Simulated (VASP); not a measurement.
# LiMg (R-3m) in VASP: notebook, part 2 of 2

VASP 6.6.1.

## Step 3: Single point, PBEsol (strain along c alone, the other axes held: -2.0 %)

INCAR

```
SYSTEM = LiMg
PREC = Accurate
ENCUT = 520
EDIFF = 1E-6
ISMEAR = 0
SIGMA = 0.1
LREAL = .False.
LASPH = .True.
NELM = 80
ALGO = Fast
ISIF = 2
LWAVE = .False.
LCHARG = .False.
GGA = PS
NBANDS = 16
```

KPOINTS

```
Automatic mesh
0
Gamma
  15 15 4
  0 0 0
```

POSCAR

```
LiMg
1.0
    3.0966003217      0.0000000000      0.0000000000
   -1.5483001609      2.6817345440      0.0000000000
    0.0000000000      0.0000000000     14.7502346723
Li Mg
3 3
Direct
    0.0000000000      0.0000000000      0.0000000000
    0.6666666667      0.3333333333      0.3333333333
    0.3333333333      0.6666666667      0.6666666667
    0.6666666667      0.3333333333      0.8333333333
    0.3333333333      0.6666666667      0.1666666667
    0.0000000000      0.0000000000      0.5000000000
```

Potentials or basis: VASP PAW PBE potentials, release 64 (Li_sv, Mg).

Command:

```bash
$ cat potpaw_PBE.64/Li_sv/POTCAR potpaw_PBE.64/Mg/POTCAR > POTCAR
$ mpirun -np 1 vasp_std > vasp.out
```

OUTCAR:

```text
SYSTEM = LiMg
   PREC = Accurate
   ENCUT = 520
   EDIFF = 1E-6
   ISMEAR = 0
   LREAL = .False.
   LASPH = .True.
   NELM = 80
   ISIF = 2
   GGA = PS

 ion  position               nearest neighbor table
   1  0.000  0.000  0.000-   4 3.04   5 3.04   4 3.04   5 3.04   4 3.04   5 3.04
   2  0.667  0.333  0.333-   5 3.04   5 3.04   5 3.04   6 3.04   6 3.04   6 3.04
   3  0.333  0.667  0.667-   4 3.04   4 3.04   4 3.04   6 3.04   6 3.04   6 3.04
   4  0.667  0.333  0.833-   3 3.04   3 3.04   3 3.04   1 3.04   1 3.04   1 3.04
   5  0.333  0.667  0.167-   2 3.04   2 3.04   2 3.04   1 3.04   1 3.04   1 3.04
   6  0.000  0.000  0.500-   2 3.04   3 3.04   2 3.04   3 3.04   2 3.04   3 3.04

  LATTYP: Found a hexagonal cell.
 ALAT       =     3.0966003217
 C/A-ratio  =     4.7633640573

  Lattice vectors:

 A1 = (   3.0966003217,   0.0000000000,   0.0000000000)
 A2 = (  -1.5483001609,   2.6817345440,   0.0000000000)
 A3 = (   0.0000000000,   0.0000000000,  14.7502346723)

Analysis of symmetry for initial positions (statically):
=====================================================================
 Subroutine PRICEL returns following result:

  LATTYP: Found a trigonal (rhomboedric) cell.
 ALAT       =     5.2317006317
 COS(alpha) =     0.8248320919

  Lattice vectors:

 A1 = (   1.5483001607,  -0.8939115146,  -4.9167448903)
 A2 = (  -1.5483001605,  -0.8939115148,  -4.9167448917)
 A3 = (  -0.0000000002,   1.7878230294,  -4.9167448903)

   3 primitive cells build up your supercell.

 Routine SETGRP: Setting up the symmetry group for a
 hexagonal supercell.

 Subroutine GETGRP returns: Found 12 space group operations
 (whereof 12 operations were pure point group operations)
 out of a pool of 24 trial point group operations.

The static configuration has the point symmetry D_3d.

Analysis of symmetry for dynamics (positions and initial velocities):
=====================================================================
 Subroutine PRICEL returns following result:

  LATTYP: Found a trigonal (rhomboedric) cell.
 ALAT       =     5.2317006317
[... 144 lines left out ...]
   AEXX    =    0.0000 exact exchange contribution
   IVDW    =     0    specifies the selected vdW correction
   LEPSILON=     F    determine dielectric tensor
   LRPA    =     F    only Hartree local field effects (RPA)
 non-spin polarized calculation
 RMM-DIIS sequential band-by-band and
 Gauss-broadening in eV      SIGMA  =   0.10
  energy-cutoff  :      520.00
  volume of cell :      122.49
 maximum number of plane-waves:      3320
 NGX is ok and might be reduce to    24
   NGX = 11   NGY = 11   NGZ = 55

 number of electron      14.9999982 magnetization

 Free energy of the ion-electron system (eV)
  ---------------------------------------------------
  ext. energy  EPLUGINS =         0.00000000
  ---------------------------------------------------
  free energy    TOTEN  =       -11.26492198 eV

  energy without entropy =      -11.25166886  energy(sigma->0) =      -11.25829542

 E-fermi :   1.7972     XC(G=0):  -8.0069

 val. band max:        1.7967566113   @ k =   0.4000   0.0000   0.0000
 cond. band min:       1.8000176399   @ k =   0.2667   0.1333   0.2500
 fundamental gap:      0.0032610286
 Fermi energy:         1.7972244197

 k-point     1 :       0.0000    0.0000    0.0000
  band No.  band energies     occupation
      1     -43.8753      2.00000
      2     -43.8752      2.00000
      3     -43.8752      2.00000
      4      -3.9998      2.00000
      5      -3.6451      2.00000
      6      -3.6451      2.00000
[... 433 lines left out ...]
      3     -43.8631      2.00000
      4       1.2712      2.00000
      5       1.2712      2.00000
      6       1.3265      2.00000
[... 8 lines left out ...]
     15       5.4678      0.00000
     16       6.1821      0.00000

 [... further k-points ...]

------------------------ aborting loop because EDIFF is reached ----------------------------------------

  FORCE on cell =-STRESS in cart. coord.  units (eV):
  Direction    XX          YY          ZZ          XY          YZ          ZX
  --------------------------------------------------------------------------------------
  -------------------------------------------------------------------------------------
  Total        0.0845001      0.0845001      0.8306739     -0.0000000      0.0000000      0.0000000
  in kB        1.1052693      1.1052693     10.8652890     -0.0000000      0.0000000      0.0000000
  external PRESSURE =       4.3586092 kB  Pullay stress =       0.0000000 kB

 VOLUME and BASIS-vectors are now :
 -----------------------------------------------------------------------------
  energy-cutoff  :      520.00
  volume of cell :      122.49
      direct lattice vectors                 reciprocal lattice vectors
     3.096600322  0.000000000  0.000000000     0.322934798  0.186446493  0.000000000
    -1.548300161  2.681734544  0.000000000     0.000000000  0.372892985  0.000000000
     0.000000000  0.000000000 14.750234672     0.000000000  0.000000000  0.067795532

 POSITION                                       TOTAL-FORCE (eV/Angst)
 -----------------------------------------------------------------------------------
      0.00000      0.00000      0.00000        -0.000000      0.000000     -0.000000
      1.54830      0.89391      4.91674        -0.000000     -0.000000      0.000000
     -0.00000      1.78782      9.83349         0.000000      0.000000     -0.000000
      1.54830      0.89391     12.29186         0.000000     -0.000000      0.000000
     -0.00000      1.78782      2.45837         0.000000      0.000000     -0.000000
      0.00000      0.00000      7.37512         0.000000      0.000000     -0.000000
 -----------------------------------------------------------------------------------
    total drift:                                0.000000      0.000000      0.000000

  FREE ENERGIE OF THE ION-ELECTRON SYSTEM (eV)
  ---------------------------------------------------
  free  energy   TOTEN  =       -11.2649219840 eV

  energy  without entropy=      -11.2516688593  energy(sigma->0) =      -11.25829542
```

Run time: 2.7 min. Hardware: 1 thread of AMD EPYC 9R45 (Zen 5), shared host; peak memory 0.32 GiB.

What came out:

```yaml
Free_energy: -11.2649 eV
Band_gap_on_the_k_mesh: zero (an odd number of electrons rules out a gap without spin polarisation)
```

Caveat: the cell differs from its parent crystal (strain along c alone, the other axes held: -2.0 %); the cutoff is under 1.25 times the usual one of these potentials, so pressure, stress and relaxed cells hold a basis-set (Pulay) error; the PAW data sets were made with another functional, which shifts forces and pressure a little.

## Step 4: Single point, PBEsol (strain along c alone, the other axes held: -1.0 %)

INCAR

```
SYSTEM = LiMg
PREC = Accurate
ENCUT = 520
EDIFF = 1E-7
ISMEAR = 0
SIGMA = 0.1
LREAL = .FALSE.
LASPH = .TRUE.
NELM = 60
ALGO = Fast
ISIF = 2
LWAVE = .FALSE.
LCHARG = .FALSE.
GGA = PS
NBANDS = 16
```

KPOINTS

```
Automatic mesh
0
G
  15 15 4
  0 0 0
```

POSCAR, as its differences from that of step 3:

```diff
@@ -4,3 +4,3 @@
    -1.5483001609      2.6817345440      0.0000000000
-    0.0000000000      0.0000000000     14.7502346723
+    0.0000000000      0.0000000000     14.9007472710
 Li Mg
```

Command:

```bash
$ cat potpaw_PBE.64/Li_sv/POTCAR potpaw_PBE.64/Mg/POTCAR > POTCAR
$ mpirun -np 1 vasp_std > vasp.out
```

Wall time 3.1 min (1 thread of AMD EPYC 9R45 (Zen 5), shared host); peak memory 0.32 GiB.

Results (log left out):

| Property | Result |
| --- | --- |
| Free energy | -11.2718 eV |
| Band gap on the k mesh | zero (an odd number of electrons rules out a gap without spin polarisation) |

Levels at points of the mesh, in eV from the Fermi level:
| k point | band 5 | band 6 | band 7 | band 8 | band 9 | band 10 | band 11 | band 12 |
| --- | --- | --- | --- | --- | --- | --- | --- | --- |
| (0.00, 0.00, 0.00) | -5.43 | -5.43 | -2.56 | -2.56 | -0.78 | 1.31 | 4.43 | 4.43 |
| (0.00, 0.00, 0.50) | -5.67 | -5.26 | -2.98 | -1.57 | -1.57 | 2.43 | 2.43 | 6.17 |

Caveat: the cell differs from its parent crystal (strain along c alone, the other axes held: -1.0 %); the cutoff is under 1.25 times the usual one of these potentials, so pressure, stress and relaxed cells hold a basis-set (Pulay) error; the PAW data sets were made with another functional, which shifts forces and pressure a little.

## Step 5: Single point, PBEsol (strain along c alone, the other axes held: +1.0 %)

INCAR

```
SYSTEM = LiMg
PREC = Accurate ; ENCUT = 520
EDIFF = 1E-7 ; ISMEAR = 0
SIGMA = 0.1 ; LREAL = .False.
LASPH = .True. ; NELM = 80
ALGO = Fast ; ISIF = 2
LWAVE = .False. ; LCHARG = .False.
GGA = PS ; NBANDS = 16
```

KPOINTS

```
Automatic mesh
0
Gamma
  15 15 4
  0 0 0
```

POSCAR, as its differences from that of step 4:

```diff
@@ -4,3 +4,3 @@
    -1.5483001609      2.6817345440      0.0000000000
-    0.0000000000      0.0000000000     14.9007472710
+    0.0000000000      0.0000000000     15.2017724684
 Li Mg
```

Potentials or basis: VASP PAW PBE potentials, release 64 (Li_sv, Mg).

Command:

```bash
$ cat potpaw_PBE.64/Li_sv/POTCAR potpaw_PBE.64/Mg/POTCAR > POTCAR
$ mpirun -np 1 vasp_std > vasp.out
```

OUTCAR:

```text
SYSTEM = LiMg
   PREC = Accurate
   ENCUT = 520
   EDIFF = 1E-7
   ISMEAR = 0
   LREAL = .False.
   LASPH = .True.
   NELM = 80
   ISIF = 2
   GGA = PS

 ion  position               nearest neighbor table
   1  0.000  0.000  0.000-   4 3.10   5 3.10   4 3.10   5 3.10   4 3.10   5 3.10
   2  0.667  0.333  0.333-   5 3.10   5 3.10   5 3.10   6 3.10   6 3.10   6 3.10
   3  0.333  0.667  0.667-   4 3.10   4 3.10   4 3.10   6 3.10   6 3.10   6 3.10
   4  0.667  0.333  0.833-   3 3.10   3 3.10   3 3.10   1 3.10   1 3.10   1 3.10
   5  0.333  0.667  0.167-   2 3.10   2 3.10   2 3.10   1 3.10   1 3.10   1 3.10
   6  0.000  0.000  0.500-   2 3.10   3 3.10   2 3.10   3 3.10   2 3.10   3 3.10

[... 679 lines left out ...]
  Total       -0.1074761     -0.1074761     -0.4230817      0.0000000      0.0000000     -0.0000000
  in kB       -1.3640404     -1.3640404     -5.3695717      0.0000000      0.0000000     -0.0000000
  external PRESSURE =      -2.6992175 kB  Pullay stress =       0.0000000 kB

 VOLUME and BASIS-vectors are now :
 -----------------------------------------------------------------------------
  energy-cutoff  :      520.00
  volume of cell :      126.24
      direct lattice vectors                 reciprocal lattice vectors
     3.096600322  0.000000000  0.000000000     0.322934798  0.186446493  0.000000000
    -1.548300161  2.681734544  0.000000000     0.000000000  0.372892985  0.000000000
     0.000000000  0.000000000 15.201772468     0.000000000  0.000000000  0.065781803

 POSITION                                       TOTAL-FORCE (eV/Angst)
 -----------------------------------------------------------------------------------
      0.00000      0.00000      0.00000         0.000000     -0.000000      0.000000
      1.54830      0.89391      5.06726         0.000000      0.000000     -0.000000
     -0.00000      1.78782     10.13451         0.000000     -0.000000      0.000000
      1.54830      0.89391     12.66814        -0.000000     -0.000000      0.000000
     -0.00000      1.78782      2.53363        -0.000000     -0.000000      0.000000
      0.00000      0.00000      7.60089        -0.000000     -0.000000      0.000000
 -----------------------------------------------------------------------------------
    total drift:                                0.000000      0.000000      0.000000

  FREE ENERGIE OF THE ION-ELECTRON SYSTEM (eV)
  ---------------------------------------------------
  free  energy   TOTEN  =       -11.2729290925 eV

  energy  without entropy=      -11.2591256626  energy(sigma->0) =      -11.26602738
```

OSZICAR:

```text
N       E                     dE             d eps       ncg     rms          rms(c)
DAV:   1     0.361837187828E+02    0.36184E+02   -0.50172E+03  3200   0.783E+02
DAV:   2    -0.339544863091E+01   -0.39579E+02   -0.37390E+02  4024   0.166E+02
DAV:   3    -0.113385376429E+02   -0.79431E+01   -0.78506E+01  6208   0.352E+01
[... 12 lines left out ...]
RMM:  16    -0.112729277980E+02   -0.15171E-05   -0.11270E-05  4969   0.105E-02    0.538E-03
RMM:  17    -0.112729284913E+02   -0.69325E-06   -0.49514E-06  4407   0.705E-03    0.629E-03
RMM:  18    -0.112729288247E+02   -0.33344E-06   -0.22583E-06  4506   0.515E-03    0.666E-03
RMM:  19    -0.112729290241E+02   -0.19934E-06   -0.95278E-07  4010   0.363E-03    0.577E-03
RMM:  20    -0.112729290925E+02   -0.68435E-07   -0.41854E-07  4078   0.310E-03
   1 F= -.11272929E+02 E0= -.11266027E+02  d E =-.138034E-01
```

Wall time 3.6 min (1 thread of AMD EPYC 9R45 (Zen 5), shared host); peak memory 0.33 GiB.

What came out:

| Quantity | Value |
| --- | --- |
| Free energy | -11.2729 eV |
| Band gap on the k mesh | zero (an odd number of electrons rules out a gap without spin polarisation) |

Caveat: the cell differs from its parent crystal (strain along c alone, the other axes held: +1.0 %); the cutoff is under 1.25 times the usual one of these potentials, so pressure, stress and relaxed cells hold a basis-set (Pulay) error; the PAW data sets were made with another functional, which shifts forces and pressure a little.

## Step 6: The runs side by side

| cell | further INCAR settings | gap on the mesh (eV) |
| --- | --- | --- |
| a = 3.097, b = 3.097, c = 14.600 Å, angles 90.0, 90.0, 120.0°, 6 atoms | ALGO = Fast; EDIFF = 1e-06; NBANDS = 16 | none |
| a = 3.097, b = 3.097, c = 14.750 Å, angles 90.0, 90.0, 120.0°, 6 atoms | ALGO = Fast; EDIFF = 1e-06; NBANDS = 16 | none |
| a = 3.097, b = 3.097, c = 14.901 Å, angles 90.0, 90.0, 120.0°, 6 atoms | ALGO = Fast; EDIFF = 1e-07; NBANDS = 16 | none |
| a = 3.097, b = 3.097, c = 15.202 Å, angles 90.0, 90.0, 120.0°, 6 atoms | ALGO = Fast; EDIFF = 1e-07; NBANDS = 16 | none |

Alike in all rows: task single point; level PBEsol; potentials or basis VASP PAW PBE potentials, release 64 (Li_sv, Mg); no spin polarisation; k mesh 15 × 15 × 4; cutoff (eV) 520; smearing gaussian 0.1 eV.

Caveats: the cutoff is under 1.25 times the usual one of these potentials, so pressure, stress and relaxed cells hold a basis-set (Pulay) error; the PAW data sets were made with another functional, which shifts forces and pressure a little.

Total energies depend on the potentials used, so only differences within one code and one set of settings carry meaning.
